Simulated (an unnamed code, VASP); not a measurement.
# BaC2: VASP beside the unnamed code, part 2 of 2

Wanted: the spread between two codes on one cell, functional and k mesh.  The cell comes out of the VASP series on this material, whose earlier steps may have relaxed, scaled or displaced it; both programs get it as it stands.

VASP 6.6.1 and the unnamed code.

So far: Starting point; VASP: zone-centre phonons, LDA.

### Step 2. VASP: zone-centre phonons, LDA (continued)

Level of this step: LDA; plane waves and PAW (Ba_sv, C) (VASP).

Numbers of over 12 decimals in the logs are rounded to 6 here.

From OUTCAR (step 2):

```text
ion  position               nearest neighbor table
   1  0.000  0.000  0.000-   2 3.01   3 3.01   2 3.18   3 3.18   2 3.18   2 3.18   2 3.18   3 3.18
                             3 3.18   3 3.18
   2  0.587  0.587  0.000-   3 1.26   1 3.01   1 3.18   1 3.18   1 3.18   1 3.18
   3  0.413  0.413  0.000-   2 1.26   1 3.01   1 3.18   1 3.18   1 3.18   1 3.18

  LATTYP: Found a body centered tetragonal cell.
 ALAT       =     4.4070420000
 C/A-ratio  =     1.6494024790

 Subroutine GETGRP returns: Found 16 space group operations
 (whereof 16 operations were pure point group operations)

The static configuration has the point symmetry D_4h.

 Found    163 irreducible k-points:

   k-points           NKPTS =    163   k-points in BZ     NKDIM =    163   number of bands    NBANDS=     15

   dimension x,y,z NGX =    36 NGY =   36 NGZ =   36
   dimension x,y,z NGXF=    72 NGYF=   72 NGZF=   72

   ENCUT  =  520.0 eV  38.22 Ry    6.18 a.u.   8.90  8.90  8.90*2*pi/ulx,y,z

   NELECT =      18.0000    total number of electrons

 k-points in reciprocal lattice and weights: Automatic mesh
   0.00000000  0.00000000  0.00000000       0.001
   0.08333333 -0.00000000  0.00000000       0.005
   0.16666667  0.00000000  0.00000000       0.005
   0.25000000  0.00000000  0.00000000       0.005
   0.33333333  0.00000000 -0.00000000       0.005
   0.41666667  0.00000000  0.00000000       0.005
   0.50000000  0.00000000  0.00000000       0.002
   0.08333333  0.08333333  0.00000000       0.005
   0.16666667  0.08333333  0.00000000       0.009
[...]
-0.41666667 -0.41666667  0.41666667       0.001
   0.50000000  0.50000000  0.50000000       0.001

 average (electrostatic) potential at core
       1 -37.2233       2 -56.2671       3 -56.2671

  Total       -1.3851387     -1.3851387     -1.3987916      0.0000000     -0.0000000     -0.0000000
  in kB      -31.4387755    -31.4387755    -31.7486583      0.0000000     -0.0000000     -0.0000000
  external PRESSURE =     -31.5420697 kB  Pullay stress =       0.0000000 kB

  energy-cutoff  :      520.00
  volume of cell :       70.59
      direct lattice vectors                 reciprocal lattice vectors
    -2.203521000  2.203521000  3.634493000     0.000000000  0.226909569  0.137570770
     2.203521000 -2.203521000  3.634493000     0.226909569  0.000000000  0.137570770
     2.203521000  2.203521000 -3.634493000     0.226909569  0.226909569  0.000000000

 POSITION                                       TOTAL-FORCE (eV/Angst)
 -----------------------------------------------------------------------------------
      0.00000      0.00000      0.00000         0.000000      0.000000     -0.000000
      0.00000      0.00000      4.26337        -0.000000     -0.000000      0.001833
      0.00000      0.00000      3.00561         0.000000      0.000000     -0.001833
 -----------------------------------------------------------------------------------
    total drift:                               -0.000000     -0.000000      0.000000

 MACROSCOPIC STATIC DIELECTRIC TENSOR (including local field effects in DFT)
 ------------------------------------------------------
           3.369050     0.000000     0.000000
           0.000000     3.369050    -0.000000
          -0.000000     0.000000     3.860038
 ------------------------------------------------------

 PIEZOELECTRIC TENSOR (including local field effects)  for field in x, y, z        (C/m^2)
          XX          YY          ZZ          XY          YZ          ZX
  --------------------------------------------------------------------------------
  x     0.00000     0.00000     0.00000     0.00000     0.00000     0.00000
  y     0.00000     0.00000     0.00000     0.00000     0.00000     0.00000
  z     0.00000     0.00000     0.00000     0.00000     0.00000     0.00000

 BORN EFFECTIVE CHARGES (including local field effects) (in |e|, cummulative output)
 ---------------------------------------------------------------------------------
 ion    1
    1     2.52369     0.00000     0.00000
    2    -0.00000     2.52369    -0.00000
    3     0.00000    -0.00000     2.42686
 ion    2
    1    -1.26185     0.00000     0.00000
    2     0.00000    -1.26185     0.00000
    3     0.00000     0.00000    -1.21343
 ion    3
    1    -1.26185     0.00000     0.00000
    2     0.00000    -1.26185     0.00000
    3     0.00000     0.00000    -1.21343

 Eigenvectors and eigenvalues of the dynamical matrix
 ----------------------------------------------------

   1 f  =   55.909186 THz   351.287774 2PiTHz 1864.929695 cm-1   231.221709 meV
             X         Y         Z           dx          dy          dz
      0.000000  0.000000  0.000000    -0.000000    0.000000    0.000000
      0.000000  0.000000  4.263375    -0.000000    0.000000   -0.707107
      0.000000  0.000000  3.005611     0.000000   -0.000000    0.707107

   2 f  =    5.142531 THz    32.311477 2PiTHz  171.536380 cm-1    21.267791 meV
             X         Y         Z           dx          dy          dz
      0.000000  0.000000  0.000000    -0.000000    0.000000    0.384375
      0.000000  0.000000  4.263375    -0.000000    0.000000   -0.652785
      0.000000  0.000000  3.005611     0.000000   -0.000000   -0.652785

   3 f  =    4.467109 THz    28.067675 2PiTHz  149.006727 cm-1    18.474471 meV
             X         Y         Z           dx          dy          dz
      0.000000  0.000000  0.000000    -0.000000   -0.000000   -0.000000
      0.000000  0.000000  4.263375     0.707003    0.012093   -0.000000
      0.000000  0.000000  3.005611    -0.707003   -0.012093   -0.000000

   4 f  =    4.467109 THz    28.067675 2PiTHz  149.006727 cm-1    18.474471 meV
             X         Y         Z           dx          dy          dz
      0.000000  0.000000  0.000000     0.000000   -0.000000   -0.000000
      0.000000  0.000000  4.263375    -0.012093    0.707003    0.000000
      0.000000  0.000000  3.005611     0.012093   -0.707003    0.000000

   5 f  =    4.080143 THz    25.636295 2PiTHz  136.098926 cm-1    16.874109 meV
             X         Y         Z           dx          dy          dz
      0.000000  0.000000  0.000000    -0.385188    0.005102    0.000000
      0.000000  0.000000  4.263375     0.652478   -0.008642    0.000000
      0.000000  0.000000  3.005611     0.652478   -0.008642    0.000000

   6 f  =    4.080143 THz    25.636295 2PiTHz  136.098926 cm-1    16.874109 meV
             X         Y         Z           dx          dy          dz
      0.000000  0.000000  0.000000     0.005102    0.385188   -0.000000
      0.000000  0.000000  4.263375    -0.008642   -0.652478    0.000000
      0.000000  0.000000  3.005611    -0.008642   -0.652478    0.000000

   7 f/i=    0.002790 THz     0.017532 2PiTHz    0.093074 cm-1     0.011540 meV
             X         Y         Z           dx          dy          dz
      0.000000  0.000000  0.000000     0.922551   -0.022443    0.000000
      0.000000  0.000000  4.263375     0.272312   -0.006624    0.000000
      0.000000  0.000000  3.005611     0.272312   -0.006624    0.000000

   8 f/i=    0.002790 THz     0.017532 2PiTHz    0.093074 cm-1     0.011540 meV
             X         Y         Z           dx          dy          dz
      0.000000  0.000000  0.000000     0.022443    0.922551    0.000000
      0.000000  0.000000  4.263375     0.006624    0.272312    0.000000
      0.000000  0.000000  3.005611     0.006624    0.272312    0.000000

   9 f/i=    0.008232 THz     0.051726 2PiTHz    0.274603 cm-1     0.034046 meV
             X         Y         Z           dx          dy          dz
      0.000000  0.000000  0.000000     0.000000    0.000000   -0.923177
      0.000000  0.000000  4.263375     0.000000    0.000000   -0.271794
      0.000000  0.000000  3.005611     0.000000    0.000000   -0.271794

 MACROSCOPIC STATIC DIELECTRIC TENSOR IONIC CONTRIBUTION
 ------------------------------------------------------
          11.746724    -0.000000     0.000000
          -0.000000    11.746724    -0.000000
           0.000000    -0.000000     6.856297
 ------------------------------------------------------

 ELASTIC MODULI CONTR FROM IONIC RELAXATION (kBar)
 Direction    XX          YY          ZZ          XY          YZ          ZX
 --------------------------------------------------------------------------------
 XX          -1.3101     -1.3101     56.1613      0.0000     -0.0000      0.0000
 YY          -1.3101     -1.3101     56.1613      0.0000     -0.0000      0.0000
 ZZ          56.1613     56.1613  -2407.6098      0.0000      0.0000     -0.0000
 XY           0.0000      0.0000      0.0000      0.0000      0.0000      0.0000
 YZ          -0.0000     -0.0000      0.0000      0.0000   -241.3167      0.0000
 ZX           0.0000      0.0000     -0.0000      0.0000      0.0000   -217.0202
 --------------------------------------------------------------------------------

 PIEZOELECTRIC TENSOR IONIC CONTR  for field in x, y, z        (C/m^2)
          XX          YY          ZZ          XY          YZ          ZX
  --------------------------------------------------------------------------------
  x    -0.00000    -0.00000     0.00000     0.00000    -0.00000     0.00000
  y     0.00000     0.00000    -0.00000     0.00000    -0.00000     0.00000
  z     0.00000     0.00000    -0.00000     0.00000    -0.00000     0.00000
```

The dielectric response converges more slowly with the mesh than energies do, so tensor and charges may still move on a finer one. Harder data sets than Ba_sv exist (the GW ones), and pressures, volumes and forces can shift noticeably with them.

### Step 3. The unnamed code: zone-centre phonons, LDA

The unnamed code runs on its default PAW (the set named soft_2) files.

The same cell, functional (in two slightly different forms) and mesh now go to the unnamed code, which takes its cutoff from its data sets.

Contents of input.yaml:

```yaml
crystal:
  lattice:
    - [-2.203521, 2.203521, 3.634493]
    - [2.203521, -2.203521, 3.634493]
    - [2.203521, 2.203521, -3.634493]
  atoms:
    - { symbol: Ba, position: [0.0, 0.0, 0.0] }
    - { symbol: C, position: [0.5865157192, 0.5865157192, 0.0] }
    - { symbol: C, position: [0.4134842808, 0.4134842808, 0.0] }
hamiltonian:
  xc: lda
  pseudopotentials: { kind: paw }
kpoints:
  mp_grid: { grid: [12, 12, 12] }
scf:
  occupations: { method: fixed }
phonons:
  method: dfpt
  qpoints: [[0, 0, 0]]
  dielectric: true
  rigid_motions: translations
```

Run with:

```console
dft run input.yaml --threads 4 --pin off --max-ram 9216MiB --backend cpu --events-out ev --progress --plain --runs-dir out
```

The log of the run:

```text
Engine: dft, aarch64-unknown-linux-gnu
Pseudopotentials: kind: paw
Pseudopotential: Ba, paw, valence charge 10, recommended cutoff 420 eV (normal), Ba.paw
Pseudopotential: C, paw, valence charge 4, recommended cutoff 420 eV (normal), C.paw
Functional definition: SPW92
  exchange = slater_x
  correlation = pw_c
Crystal: 3 atoms, lattice volume = 70.589 Å³
Basis set: ecut = 420 eV, 1373 PW (Γ), exchange–correlation on 72×72×72 points (8 copies of the dense FFT grid, shifted against one another)
Bands: 13, of which v1, the nominal top of the filled ones, is band 9 counted from 1 (8 counted from 0)
Symmetry: 16 space group operations
k-points: 476 of 1728 (irreducible under 2 space group operations, time reversal used)
Non-local potential: Ba, projectors of the file, l = 0: 3, l = 1: 2, l = 2: 2, l = 3: 2
Non-local potential: C, projectors of the file, l = 0: 2, l = 1: 2, l = 2: 1
PAW form: soft (Blöchl's): semilocal exchange-correlation on the pseudo side does not see the compensation charge
PAW frozen core: Ba, regenerated for the run's functional, and the local potential with it (the file was generated under x = pbe(κ = 0.804, μ = 0.219515), c = pbe(β = 0.066725))
PAW frozen core: C, regenerated for the run's functional, and the local potential with it (the file was generated under x = pbe(κ = 0.804, μ = 0.219515), c = pbe(β = 0.066725))
PAW one-centre angular grid: Ba, 194 points (default); XC on 64 Gauss nodes
PAW one-centre angular grid: C, 110 points (default); XC on 64 Gauss nodes
Initial density: superposition of atomic densities (neutral atoms: chi_scale 0, normalization atom), corrected by the library's trained network
Initial wavefunctions: pseudopotential atomic-orbital guess
Functional: x = slater, c = lda
SCF iter   1: F=—  HF=-6264.874731 eV  |F-HF|=—  |Δ(HF+E_count)|=         —  Δρ=5.32e-3  dr2=2.12e-2  ethr=1.77e-3  ⟨swp⟩=4.5  Hψ=35664  notcnv=0  defer=833
preconditioner: auto → none  [insulator: Δε(μ)=1.434 eV  Ē_g=11.390 eV  n_scr=14 (ndim 8)  ℏωp=17.7 eV  f_vac=0.004  ε∞_Penn≈3.4]
SCF iter   2: F=—  HF=-6264.867875 eV  |F-HF|=—  |Δ(HF+E_count)|=   6.86e-3  Δρ=2.57e-3  dr2=2.42e-3  ethr=1.18e-4  ⟨swp⟩=2.5  Hψ=12936  notcnv=0  defer=942
SCF iter   3: F=—  HF=-6264.867097 eV  |F-HF|=—  |Δ(HF+E_count)|=   7.78e-4  Δρ=1.10e-3  dr2=5.38e-4  ethr=1.35e-5  ⟨swp⟩=2.7  Hψ=9428  notcnv=0  defer=949
SCF iter   4: F=—  HF=-6264.866909 eV  |F-HF|=—  |Δ(HF+E_count)|=   1.88e-4  Δρ=1.27e-4  dr2=9.12e-6  ethr=2.99e-6  ⟨swp⟩=2.1  Hψ=8905  notcnv=0  defer=940
SCF iter   5: F=—  HF=-6264.866906 eV  |F-HF|=—  |Δ(HF+E_count)|=   2.81e-6  Δρ=2.29e-5  dr2=2.96e-7  ethr=5.07e-8  ⟨swp⟩=2.7  Hψ=10797  notcnv=0  defer=538
SCF iter   6: F=—  HF=-6264.866906 eV  |F-HF|=—  |Δ(HF+E_count)|=   2.45e-7  Δρ=3.74e-6  dr2=6.27e-9  ethr=1.64e-9  ⟨swp⟩=2.4  Hψ=9604  notcnv=0  defer=109
SCF iter   7: F=—  HF=-6264.866906 eV  |F-HF|=—  |Δ(HF+E_count)|=   1.34e-9  Δρ=7.38e-7  dr2=5.27e-10  ethr=3.48e-11  ⟨swp⟩=2.3  Hψ=9496  notcnv=0  defer=109
SCF iter   8: F=-6264.866906 eV  HF=-6264.866906 eV  |F-HF|=1.18e-11  |Δ(HF+E_count)|=  1.25e-10  Δρ=1.12e-7  dr2=1.25e-11  ethr=1.00e-12  ⟨swp⟩=10.2  Hψ=49116  notcnv=0
SCF 1 converged in 8 iterations: F = -6264.866906 eV  dr2 = 1.25e-11
  greatest PAW one-centre occupation: 0.956 electrons in one spin orbital (limit 2), on the Ba atom at site 0 (counted from 0), in its partial waves of l = 0
NSCF: frozen V_eff on 2 k-points
DFPT response loops at Γ: preconditioner auto → none (the input reference at scf.mixing.eps_inf says where Resta's filter doesn't serve); β = 0.50; Broyden in place of MSR1
── the response to a field inside a basis, on 12×12×12 k-points: an SCF that follows is theirs, and a resumed run solves both again ──
Bands: 10, of which v1, the nominal top of the filled ones, is band 9 counted from 1 (8 counted from 0)
k-points: 159 of 1728
Initial density: handed on by an earlier stage of this run
Initial wavefunctions: pseudopotential atomic-orbital guess (no wavefunctions were taken with the density)
Eigensolver: Dense (159 Hₖ)
SCF iter   1: F=—  HF=-6264.868567 eV  |F-HF|=—  |Δ(HF+E_count)|=         —  Δρ=2.30e-4  dr2=6.41e-6  ethr=1.00e-1
preconditioner: auto → none  [insulator: Δε(μ)=1.563 eV  Ē_g=9.653 eV  n_scr=14 (ndim 8)  ℏωp=17.7 eV  f_vac=0.004  ε∞_Penn≈4.4]
SCF iter   2: F=—  HF=-6264.868568 eV  |F-HF|=—  |Δ(HF+E_count)|=   8.57e-7  Δρ=1.11e-4  dr2=1.56e-6  ethr=3.56e-8
SCF iter   3: F=—  HF=-6264.868568 eV  |F-HF|=—  |Δ(HF+E_count)|=   6.04e-7  Δρ=3.14e-5  dr2=6.91e-7  ethr=8.67e-9
SCF iter   4: F=-6264.868568 eV  HF=-6264.868568 eV  |F-HF|=6.18e-11  |Δ(HF+E_count)|=   1.79e-7  Δρ=2.55e-6  dr2=1.76e-9  ethr=3.84e-9
SCF 1 converged in 4 iterations: F = -6264.868568 eV  dr2 = 1.76e-9
DFPT response loops at Γ: mixed as the last ones told, above
SCF converged after 8 iterations
Free energy (F): -6264.866906 eV
Harris-Foulkes:  -6264.866906 eV  (|F-HF|=1.18e-11)
Internal energy: -6264.866906 eV  (E = F + TS)
E sigma→0 (E₀):  -6264.866906 eV
Fermi energy:    4.311000 eV
--- Per-component energies (eV) ---
  E_band       = -76.988976
  E_kinetic    = 339.088826
  E_local      = -591.233363  (includes V_loc(G=0)·N_el)
  E_nonlocal   = 117.882981
  E_hartree    = 180.030895
  E_xc         = -259.341158
  E_vxc        = -250.520998  (∫ρ·V_xc dr)
  E_paw        = -5240.057003  (= ΣΔE_a)
  E_vpaw       = -52.268250  (= ΣTr[D̂ρ^β])
  E_aug_tail   = 0.000015  (compensation charges beyond the density's cutoff)
  E_ewald      = -811.646278
  E_core_change = 0.408181  (= ΣΔE_core)
  E_smearing   = -0.000000  (= −TS)
  E_closure    = 0.000000  (closes the sum)
  Σ components = -6264.866906   (vs F -6264.866906, Δ=0.00e0)
--- Band table (eV; the first three rows and the last of 476) ---
  k-point 0: bands = [... 5 lower, 1.9527, 2.6204, 3.4395, 3.4395, 7.5434, 7.5434, 8.0521, 9.0043]
  k-point 1: bands = [... 5 lower, 1.9229, 2.5855, 3.3165, 3.4198, 7.3612, 7.7740, 8.2710, 9.2426]
  k-point 2: bands = [... 5 lower, 1.8605, 2.4524, 3.2148, 3.3829, 6.9482, 8.4207, 8.8811, 9.6473]
  k-point 475: bands = [... 5 lower, 1.5252, 3.3051, 3.3051, 4.1036, 6.9788, 10.1470, 10.7710, 10.7710]
--- Phonons (Γ-DFPT): 4 representative perturbations + reference, on 476 of 1728 k-points (Σ response iterations 12) ---
  k mesh reduced under 2 symmetry operations, with k and −k counted as one. Each operation leaves every solved perturbation unchanged. A smaller set is not considered because the run solves the response to a homogeneous field
  ASR residual: 7.983e-5 → 0.000e0 eV/Å²; symmetrization residual: 1.590e-6 eV/Å²
  ASR residual per site (eV/Å²): 6.25e-5 7.98e-5 7.98e-5
  Γ frequencies (cm⁻¹): 0.00 0.00 0.00 129.61 129.61 150.19 150.19 161.05 1859.01
  ε∞ (high-frequency dielectric tensor):
        3.340761     0.000000    -0.000000
        0.000000     3.340761     0.000000
       -0.000000     0.000000     3.821908
  ε⁰ (static dielectric tensor: ions relaxed, cell fixed):
       16.275690    -0.000000    -0.000000
       -0.000000    16.275690    -0.000000
       -0.000000    -0.000000    11.588199
  ε⁰ − ε∞ (ionic part):
       12.934929    -0.000000    -0.000000
       -0.000000    12.934929    -0.000000
       -0.000000    -0.000000     7.766292
  softest optical mode at Γ: 129.61 cm⁻¹; the repairs (sum rule, projections) moved no ω² at Γ by more than (1.46 cm⁻¹)²
  Born effective charges Z* (e; rows j = field, columns β = displacement):
    site 0:
         2.52442    0.00000   -0.00000
         0.00000    2.52442    0.00000
        -0.00000    0.00000    2.43065
    site 1:
        -1.26221    0.00000   -0.00000
         0.00000   -1.26221    0.00000
         0.00000   -0.00000   -1.21532
    site 2:
        -1.26221   -0.00000    0.00000
        -0.00000   -1.26221   -0.00000
         0.00000   -0.00000   -1.21532
  Z* charge neutrality: 7.719e-4 e pre-enforcement
  solved inside a basis spanned on kpoints, on 12×12×12 k-points, its susceptibility summed on 14×14×16: ε∞ is read to err by 9.6e-3, Z* by 1.1e-2 e (field_mesh: kpoints solves on kpoints); Z* is corrected for what the basis lacks
  optical modes at Γ without the LO–TO term, one row a degenerate level:
      ω (cm⁻¹)  modes    IR ((D/Å)²/amu)
        129.61      2            14.3819
        150.19      2             0.0000
        161.05      1             6.6667
       1859.01      1             0.0000
  optical modes at Γ + LO–TO along q̂ = [1.0000, 0.0000, 0.0000]:
      ω (cm⁻¹)  modes    IR ((D/Å)²/amu)
        129.61      1             7.1910
        150.19      2             0.0000
[...]
optical modes at Γ + LO–TO along q̂ = [0.0000, 1.0000, 0.0000]:
      ω (cm⁻¹)  modes    IR ((D/Å)²/amu)
[...]
150.19      2             0.0000
        161.05      1             6.6667
        286.07      1             7.1910
       1859.01      1             0.0000
  optical modes at Γ + LO–TO along q̂ = [0.0000, 0.0000, 1.0000]:
      ω (cm⁻¹)  modes    IR ((D/Å)²/amu)
        129.61      2            14.3819
        150.19      2             0.0000
        280.43      1             6.6667
       1859.01      1             0.0000
--- Phonons (arbitrary-q DFPT): 1 explicit q-point ---
  q = [0, 0, 0] (of the zone-centre solve; hermiticity 3.39e-8, symmetrization 1.69e-8): -0.00 -0.00 0.00 129.61 129.61 150.19 150.19 161.05 1859.01
  sum rule: each row above includes the acoustic sum rule's correction from the zone centre's row sums; it moved no ω² by more than (1.34 cm⁻¹)²
```

Run time: 1.8 min. Hardware: 4 threads of Arm Neoverse V1, shared host; peak memory 2 GiB; 7 min of CPU time.

Reading the cycles: dr2 is the Hartree energy of the density residual (eV), the measure of convergence; HF is the Harris–Foulkes estimate of the energy, which meets the free energy F at convergence.

### Step 4. Differences

Known differences besides the PAW data sets themselves: the two LDA forms differ slightly; the cutoff is 420 eV in the unnamed code and 520 eV in VASP; the unnamed code makes its cores anew for this functional, VASP keeps those of its LDA data sets. Total energies have different zeros and are not compared.

Both answers:

```tsv
quantity	unnamed code	VASP	difference
ε∞ xx	3.34	3.37	-0.84 %
ε∞ yy	3.34	3.37	-0.84 %
ε∞ zz	3.82	3.86	-0.99 %
Born charge of Ba1 (mean of the diagonal) (e)	2.49	2.49	0.00
Born charge of C2 (mean of the diagonal) (e)	-1.25	-1.25	0.00
mode 4 to 5 (cm⁻¹)	129.6	136.1	-4.77 %
mode 6 to 7 (cm⁻¹)	150.2	149.0	+0.79 %
mode 8 (cm⁻¹)	161.1	171.5	-6.11 %
mode 9 (cm⁻¹)	1859.0	1864.9	-0.32 %
```

### Step 5. Outcome

```json
{"difference in mode 8 (zone-centre phonons, LDA)": "-6.1 %"}
```

In words: The difference in mode 8 is -6.1 % (zone-centre phonons, LDA), beyond the 3 % picked in this series as the mark of a large difference. How closely two codes agree says nothing of how well the functional describes the real material.

[Lines on the potential files, build, host, timing and source positions are cut from VASP's logs without a mark.]

[Logs are printed without paths, hosts, clocks, repeated set-up lines and the standing remarks that a program may print on its own settings, such as how far it seeks lower states.]

[Hosts, paths, dates, database ids (printed as entryN), source tags and the programs' standing remarks are cut or masked in the printed files.]
